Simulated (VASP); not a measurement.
A run of VASP 6.6.1 is set up as follows.

Contents of INCAR:

```
SYSTEM = LiMg
  PREC = Accurate
  ENCUT = 520
  EDIFF = 1E-6
  ISMEAR = 0
  SIGMA = 0.1
  LREAL = .False.
  LASPH = .True.
  NELM = 100
  ALGO = Normal
  ISIF = 2
  LWAVE = .False.
  LCHARG = .False.
  GGA = PS
  NBANDS = 10
```

File KPOINTS:

```
Automatic mesh
0
Gamma
  6 6 4
  0 0 0
```

The input POSCAR:

```
LiMg
1.0
    1.7246181000     -2.4619485100      0.0000000000
    1.7246181000      2.4619485100      0.0000000000
    0.0000000000      0.0000000000      4.8884131000
Li Mg
1 1
Direct
    0.0000000000      0.0000000000      0.0000000000
    0.5000000000      0.5000000000      0.5000000000
```

Potentials or basis: VASP PAW PBE potentials, release 64 (Li_sv, Mg).

The run is started by

```bash
$ cat potpaw_PBE.64/Li_sv/POTCAR potpaw_PBE.64/Mg/POTCAR > POTCAR
$ mpirun -np 1 vasp_std > vasp.out
```

(1) Estimate the band gap on the k mesh.

## Answers

(1) none (metal or under the smearing width).

Caveat: the k mesh is coarse (spacing up to 0.37 Å⁻¹), so the values aren't converged.

Cost: the PBEsol single point behind this (2 atoms in its input) took 7.3 s on one MPI rank of Intel Xeon Platinum 8488C (Sapphire Rapids). The host was shared with other jobs.
